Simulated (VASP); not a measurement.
# LaGe2 (I4_1/amd) in VASP: single point with PBEsol

Aim: the single point of LaGe2 with PBEsol.

Program: VASP 6.6.1. These are calculated values, not measurements. Logs are shortened: lines on timing, memory, paths and dates and some standing lists are left out, and cuts for length are marked.

### 1 The cell of the first run

The structure is tetragonal, space group I4_1/amd (No. 141). The conventional cell has a = 4.321 Å, b = 4.321 Å, c = 15.681 Å, α = 90.00°, β = 90.00°, γ = 90.00°. Within 4.4 Å of La (site symmetry -4m2) lie 12 Ge at 3.32 to 3.41 Å and 4 La at 4.32 Å. Within 3.4 Å of Ge (site symmetry 2mm) lie 3 Ge at 2.54 to 2.58 Å and 4 La at 3.32 Å.

### 2 Single point, PBEsol

Contents of INCAR:

```
SYSTEM = LaGe2
PREC     = Accurate       ! precision mode
ENCUT    = 520            ! plane-wave cutoff, eV
EDIFF    = 1E-6           ! SCF threshold, eV
ISMEAR   = -1             ! smearing method
SIGMA    = 0.08           ! smearing width, eV
LREAL    = .False.        ! projectors in reciprocal space
LASPH    = .True.         ! aspherical terms in the spheres
NELM     = 100            ! most SCF steps
ALGO     = Normal         ! electronic algorithm
ISIF     = 2              ! what is computed and relaxed
LWAVE    = .False.        ! write WAVECAR
LCHARG   = .False.        ! write CHGCAR
GGA      = PS             ! functional
NBANDS   = 48             ! bands
```

Contents of KPOINTS:

```
regular mesh
0
Gamma
  9 9 9
  0 0 0
```

Contents of POSCAR:

```
LaGe2
1.0
   -2.1604920000      2.1604920000      7.8405470000
    2.1604920000     -2.1604920000      7.8405470000
    2.1604920000      2.1604920000     -7.8405470000
La Ge
2 4
Direct
    0.2500000000      0.7500000000      0.5000000000
    0.5000000000      0.5000000000      0.0000000000
    0.6678760000      0.1678760000      0.5000000000
    0.0821240000      0.0821240000      0.0000000000
    0.8321240000      0.3321240000      0.5000000000
    0.9178760000      0.9178760000      0.0000000000
```

Potentials or basis: VASP PAW PBE potentials, release 64 (La, Ge_d).

Run with:

```bash
$ cat potpaw_PBE.64/La/POTCAR potpaw_PBE.64/Ge_d/POTCAR > POTCAR
$ mpirun -np 1 vasp_std > vasp.out
```

OUTCAR:

```text
SYSTEM = LaGe2
   PREC = Accurate
   ENCUT = 520
   EDIFF = 1E-6
   ISMEAR = -1
   LREAL = .False.
   LASPH = .True.
   NELM = 100
   ISIF = 2
   GGA = PS

 ion  position               nearest neighbor table
   1  0.250  0.750  0.500-
   2  0.500  0.500  0.000-
   3  0.668  0.168  0.500-   4 2.54   4 2.54   5 2.58
   4  0.082  0.082  0.000-   3 2.54   3 2.54   6 2.58
   5  0.832  0.332  0.500-   6 2.54   6 2.54   3 2.58
   6  0.918  0.918  0.000-   5 2.54   5 2.54   4 2.58

  LATTYP: Found a body centered tetragonal cell.
 ALAT       =     4.3209840000
 C/A-ratio  =     3.6290562520

  Lattice vectors:

 A1 = (  -2.1604920000,   2.1604920000,   7.8405470000)
 A2 = (   2.1604920000,  -2.1604920000,   7.8405470000)
 A3 = (   2.1604920000,   2.1604920000,  -7.8405470000)

Analysis of symmetry for initial positions (statically):
=====================================================================
 Subroutine PRICEL returns:
 Original cell was already a primitive cell.

 Routine SETGRP: Setting up the symmetry group for a
 body centered tetragonal supercell.

 Subroutine GETGRP returns: Found 16 space group operations
 (whereof  8 operations were pure point group operations)
 out of a pool of 16 trial point group operations.

The static configuration has the point symmetry D_2d.
 The point group associated with its full space group is D_4h.

Analysis of symmetry for dynamics (positions and initial velocities):
=====================================================================
 Subroutine PRICEL returns:
 Original cell was already a primitive cell.

 Routine SETGRP: Setting up the symmetry group for a
 body centered tetragonal supercell.

 Subroutine GETGRP returns: Found 16 space group operations
 (whereof  8 operations were pure point group operations)
 out of a pool of 16 trial point group operations.

The dynamic configuration has the point symmetry D_2d.
 The point group associated with its full space group is D_4h.

 Subroutine INISYM returns: Found 16 space group operations
 (whereof  8 operations are pure point group operations),
 and found     1 'primitive' translations

----------------------------------------------------------------------------------------

                                     Primitive cell

  volume of cell :     146.3901

  direct lattice vectors                    reciprocal lattice vectors
    -2.160492000  2.160492000  7.840547000     0.000000000  0.231428767  0.063771061
     2.160492000 -2.160492000  7.840547000     0.231428767  0.000000000  0.063771061
     2.160492000  2.160492000 -7.840547000     0.231428767  0.231428767  0.000000000

  length of vectors
     8.414845728  8.414845728  8.414845728     0.240054207  0.240054207  0.327289701

  position of ions in fractional coordinates (direct lattice)
     0.250000000  0.750000000  0.500000000
     0.500000000  0.500000000  0.000000000
     0.667876000  0.167876000  0.500000000
     0.082124000  0.082124000  0.000000000
     0.832124000  0.332124000  0.500000000
     0.917876000  0.917876000  0.000000000

  ion indices of the primitive-cell ions
   primitive index   ion index
                 1           1
                 2           2
                 3           3
                 4           4
                 5           5
                 6           6

----------------------------------------------------------------------------------------

 KPOINTS: regular mesh

Automatic generation of k-mesh.
 Grid dimensions read from file:
 generate k-points for:    9    9    9

 Generating k-lattice:

  Cartesian coordinates                     Fractional coordinates (reciprocal lattice)
     0.000000000  0.025714307  0.007085673     0.111111111  0.000000000 -0.000000000
     0.025714307  0.000000000  0.007085673     0.000000000  0.111111111 -0.000000000
     0.025714307  0.025714307  0.000000000     0.000000000  0.000000000  0.111111111

  Length of vectors
     0.026672690  0.026672690  0.036365522

  Shift w.r.t. Gamma in fractional coordinates (k-lattice)
     0.000000000  0.000000000  0.000000000

 Subroutine IBZKPT returns following result:
 ===========================================

 Found     75 irreducible k-points:

 Following reciprocal coordinates:
            Coordinates               Weight
  0.000000  0.000000  0.000000      1.000000
  0.111111  0.000000  0.000000      8.000000
  0.222222  0.000000 -0.000000      8.000000
  0.333333  0.000000 -0.000000      8.000000
  0.444444  0.000000 -0.000000      8.000000
  0.111111  0.111111  0.000000      8.000000
[... 16 lines left out ...]
 -0.333333  0.333333  0.000000      4.000000
  0.444444  0.444444 -0.000000      8.000000
 [... further k-points ...]
   k-points           NKPTS =     75   k-points in BZ     NKDIM =     75   number of bands    NBANDS=     48
   number of dos      NEDOS =    301   number of ions     NIONS =      6
   total plane-waves  NPLWV = 262144
   dimension x,y,z NGX =    64 NGY =   64 NGZ =   64
   dimension x,y,z NGXF=   128 NGYF=  128 NGZF=  128
   ions per type =               2   4
   NGX,Y,Z   is equivalent  to a cutoff of  12.64, 12.64, 12.64 a.u.
   NGXF,Y,Z  is equivalent  to a cutoff of  25.29, 25.29, 25.29 a.u.
 SYSTEM =  LaGe2
   PREC   = accura    normal or accurate (medium, high low for compatibility)
   ISTART =      0    job   : 0-new  1-cont  2-samecut
   ICHARG =      2    charge: 1-file 2-atom 10-const
   ISPIN  =      1    spin polarized calculation?
   LNONCOLLINEAR =      F non collinear calculations
   LSORBIT =      F    spin-orbit coupling
   LASPH  =      T    aspherical Exc in radial PAW
   ENCUT  =  520.0 eV  38.22 Ry    6.18 a.u.  15.65 15.65 15.65*2*pi/ulx,y,z
   NELM   =    100;   NELMIN=  2; NELMDL= -5     # of ELM steps
   EDIFF  = 0.1E-05   stopping-criterion for ELM
   LREAL  =      F    real-space projection
   EDIFFG = 0.1E-04   stopping-criterion for IOM
   NSW    =      0    number of steps for IOM
   IBRION =     -1    ionic relax: 0-MD 1-quasi-New 2-CG
   NFREE  =      0    steps in history (QN), initial steepest desc. (CG)
   ISIF   =      2    stress and relaxation
   ISYM   =      2    0-nonsym 1-usesym 2-fastsym
   POTIM  = 0.5000    time-step for ionic-motion
   TEBEG  =    0.0;   TEEND  =   0.0 temperature during run
   PSTRESS=    0.0 pullay stress
   NELECT =      78.0000    total number of electrons
   NUPDOWN=      -1.0000    fix difference up-down
   EMIN   =  10.00;   EMAX   =-10.00  energy-range for DOS
   EFERMI =   0.00;   METHOD = LEGACY
   ISMEAR =    -1;   SIGMA  =   0.08  broadening in eV -4-tet -1-fermi 0-gaus
   EFERMI_NEDOS =   21; number of points for ismear=-14 and -15
   IALGO  =     38    algorithm
   IMIX   =      4    mixing-type and parameters
     AMIX     =   0.40;   BMIX     =  1.00
     AMIX_MAG =   1.60;   BMIX_MAG =  1.00
  volume/ion in A,a.u.               =      24.40       164.65
  Fermi-wavevector in a.u.,A,eV,Ry     =   1.327198  2.508041 23.966053  1.761455
  Thomas-Fermi vector in A             =   2.456528
   LORBIT       =      0    0 simple, 1 ext, 2 COOP (PROOUT), +10 PAW based schemes
   GGA     = PS    functional components
   LHFCALC =     F    Hartree Fock is set to
   AEXX    =    0.0000 exact exchange contribution
   IVDW    =     0    specifies the selected vdW correction
   LEPSILON=     F    determine dielectric tensor
   LRPA    =     F    only Hartree local field effects (RPA)
 non-spin polarized calculation
  energy-cutoff  :      520.00
  volume of cell :      146.39
 maximum number of plane-waves:      3976
   NGX = 31   NGY = 31   NGZ = 31

 number of electron      78.0000022 magnetization

 Free energy of the ion-electron system (eV)
  ---------------------------------------------------
  ext. energy  EPLUGINS =         0.00000000
  ---------------------------------------------------
  free energy    TOTEN  =       -34.80357262 eV

  energy without entropy =      -34.75210585  energy(sigma->0) =      -34.77783924

 E-fermi :   7.3257     XC(G=0): -10.6009

 val. band max:        7.3112041947   @ k =  -0.3333  -0.4444   0.1111
 cond. band min:       7.3369641916   @ k =   0.2222   0.1111   0.0000
 fundamental gap:      0.0257599969
 Fermi energy:         7.3257355912

 k-point     1 :       0.0000    0.0000    0.0000
  band No.  band energies     occupation
      1     -25.5193      2.00000
      2     -25.5027      2.00000
      3     -17.1911      2.00000
      4     -17.1829      2.00000
      5     -17.1829      2.00000
      6     -17.1143      2.00000
[... 40 lines left out ...]
     47       9.2786      0.00000
     48       9.3398      0.00000

 k-point     2 :       0.1111    0.0000    0.0000
  band No.  band energies     occupation
      1     -25.5173      2.00000
      2     -25.5016      2.00000
      3     -17.1991      2.00000
      4     -17.1829      2.00000
      5     -17.1735      2.00000
      6     -17.1191      2.00000
[... 40 lines left out ...]
     47       9.2754      0.00000
     48       9.3035      0.00000

 k-point     3 :       0.2222    0.0000   -0.0000
  band No.  band energies     occupation
      1     -25.5122      2.00000
      2     -25.4988      2.00000
      3     -17.2058      2.00000
      4     -17.1829      2.00000
      5     -17.1633      2.00000
      6     -17.1331      2.00000
[... 40 lines left out ...]
     47       9.2470      0.00000
     48       9.2744      0.00000

 k-point     4 :       0.3333    0.0000   -0.0000
  band No.  band energies     occupation
      1     -25.5061      2.00000
      2     -25.4958      2.00000
      3     -17.2058      2.00000
      4     -17.1830      2.00000
      5     -17.1640      2.00000
      6     -17.1453      2.00000
[... 958 lines left out ...]
     47       9.2752      0.00000
     48       9.3138      0.00000

 k-point    23 :      -0.3333    0.3333    0.0000
  band No.  band energies     occupation
      1     -25.4953      2.00000
      2     -25.4876      2.00000
      3     -17.2132      2.00000
      4     -17.1873      2.00000
      5     -17.1650      2.00000
      6     -17.1400      2.00000
[... 40 lines left out ...]
     47       9.2415      0.00000
     48       9.3003      0.00000

 k-point    24 :       0.4444    0.4444   -0.0000
  band No.  band energies     occupation
      1     -25.4862      2.00000
      2     -25.4857      2.00000
      3     -17.2000      2.00000
      4     -17.1975      2.00000
      5     -17.1697      2.00000
      6     -17.1672      2.00000
[... 40 lines left out ...]
     47       9.2535      0.00000
     48       9.3115      0.00000

 [... further k-points ...]
[... 5 lines left out ...]
  --------------------------------------------------------------------------------------
  -------------------------------------------------------------------------------------
  Total       -2.8149074     -2.8149074     -2.9312835      0.0000000      0.0000000      0.0000000
  in kB      -30.8079657    -30.8079657    -32.0816526      0.0000000      0.0000000      0.0000000
  external PRESSURE =     -31.2325280 kB  Pullay stress =       0.0000000 kB

 VOLUME and BASIS-vectors are now :
 -----------------------------------------------------------------------------
  energy-cutoff  :      520.00
  volume of cell :      146.39
      direct lattice vectors                 reciprocal lattice vectors
    -2.160492000  2.160492000  7.840547000     0.000000000  0.231428767  0.063771061
     2.160492000 -2.160492000  7.840547000     0.231428767  0.000000000  0.063771061
     2.160492000  2.160492000 -7.840547000     0.231428767  0.231428767  0.000000000

 POSITION                                       TOTAL-FORCE (eV/Angst)
 -----------------------------------------------------------------------------------
      2.16049     -0.00000      3.92027         0.000000      0.000000      0.000000
      0.00000      0.00000      7.84055         0.000000      0.000000      0.000000
     -0.00000      2.16049      2.63248        -0.000000      0.000000      0.063714
      0.00000      0.00000      1.28779         0.000000     -0.000000     -0.063714
      0.00000      2.16049      5.20807        -0.000000      0.000000     -0.063714
      0.00000      0.00000     14.39330         0.000000     -0.000000      0.063714
 -----------------------------------------------------------------------------------
    total drift:                                0.000000     -0.000000     -0.000000

  FREE ENERGIE OF THE ION-ELECTRON SYSTEM (eV)
  ---------------------------------------------------
  free  energy   TOTEN  =       -34.8035726235 eV

  energy  without entropy=      -34.7521058528  energy(sigma->0) =      -34.77783924
```

Wall time 43 min (1 thread of AMD EPYC 7R43 (Zen 3), shared host); peak memory 0.8 GiB.

What came out:

* Free energy: -34.8036 eV
* Pressure: -3.1 GPa
* Largest force: 0.064 eV/Å
* Band gap on the k mesh: zero (band 39 reaches 8.00 eV, above the bottom of band 40 at 6.81 eV)

Forces on the atoms (eV/Å):
```
La   0.000  0.000  0.000
La   0.000  0.000  0.000
Ge   0.000  0.000  0.064
Ge   0.000  0.000 -0.064
Ge   0.000  0.000 -0.064
Ge   0.000  0.000  0.064
```

Levels at points of the mesh, in eV from the Fermi level:
```csv
k point,band 36,band 37,band 38,band 39,band 40,band 41,band 42,band 43
"(0.00, 0.00, 0.00)",-1.74,-1.74,-0.67,-0.59,-0.52,0.99,1.25,1.25
```

Caveat: the PAW data sets were made with another functional, which shifts forces and pressure a little; spin-orbit coupling is left out, which moves the levels of the heavy elements.
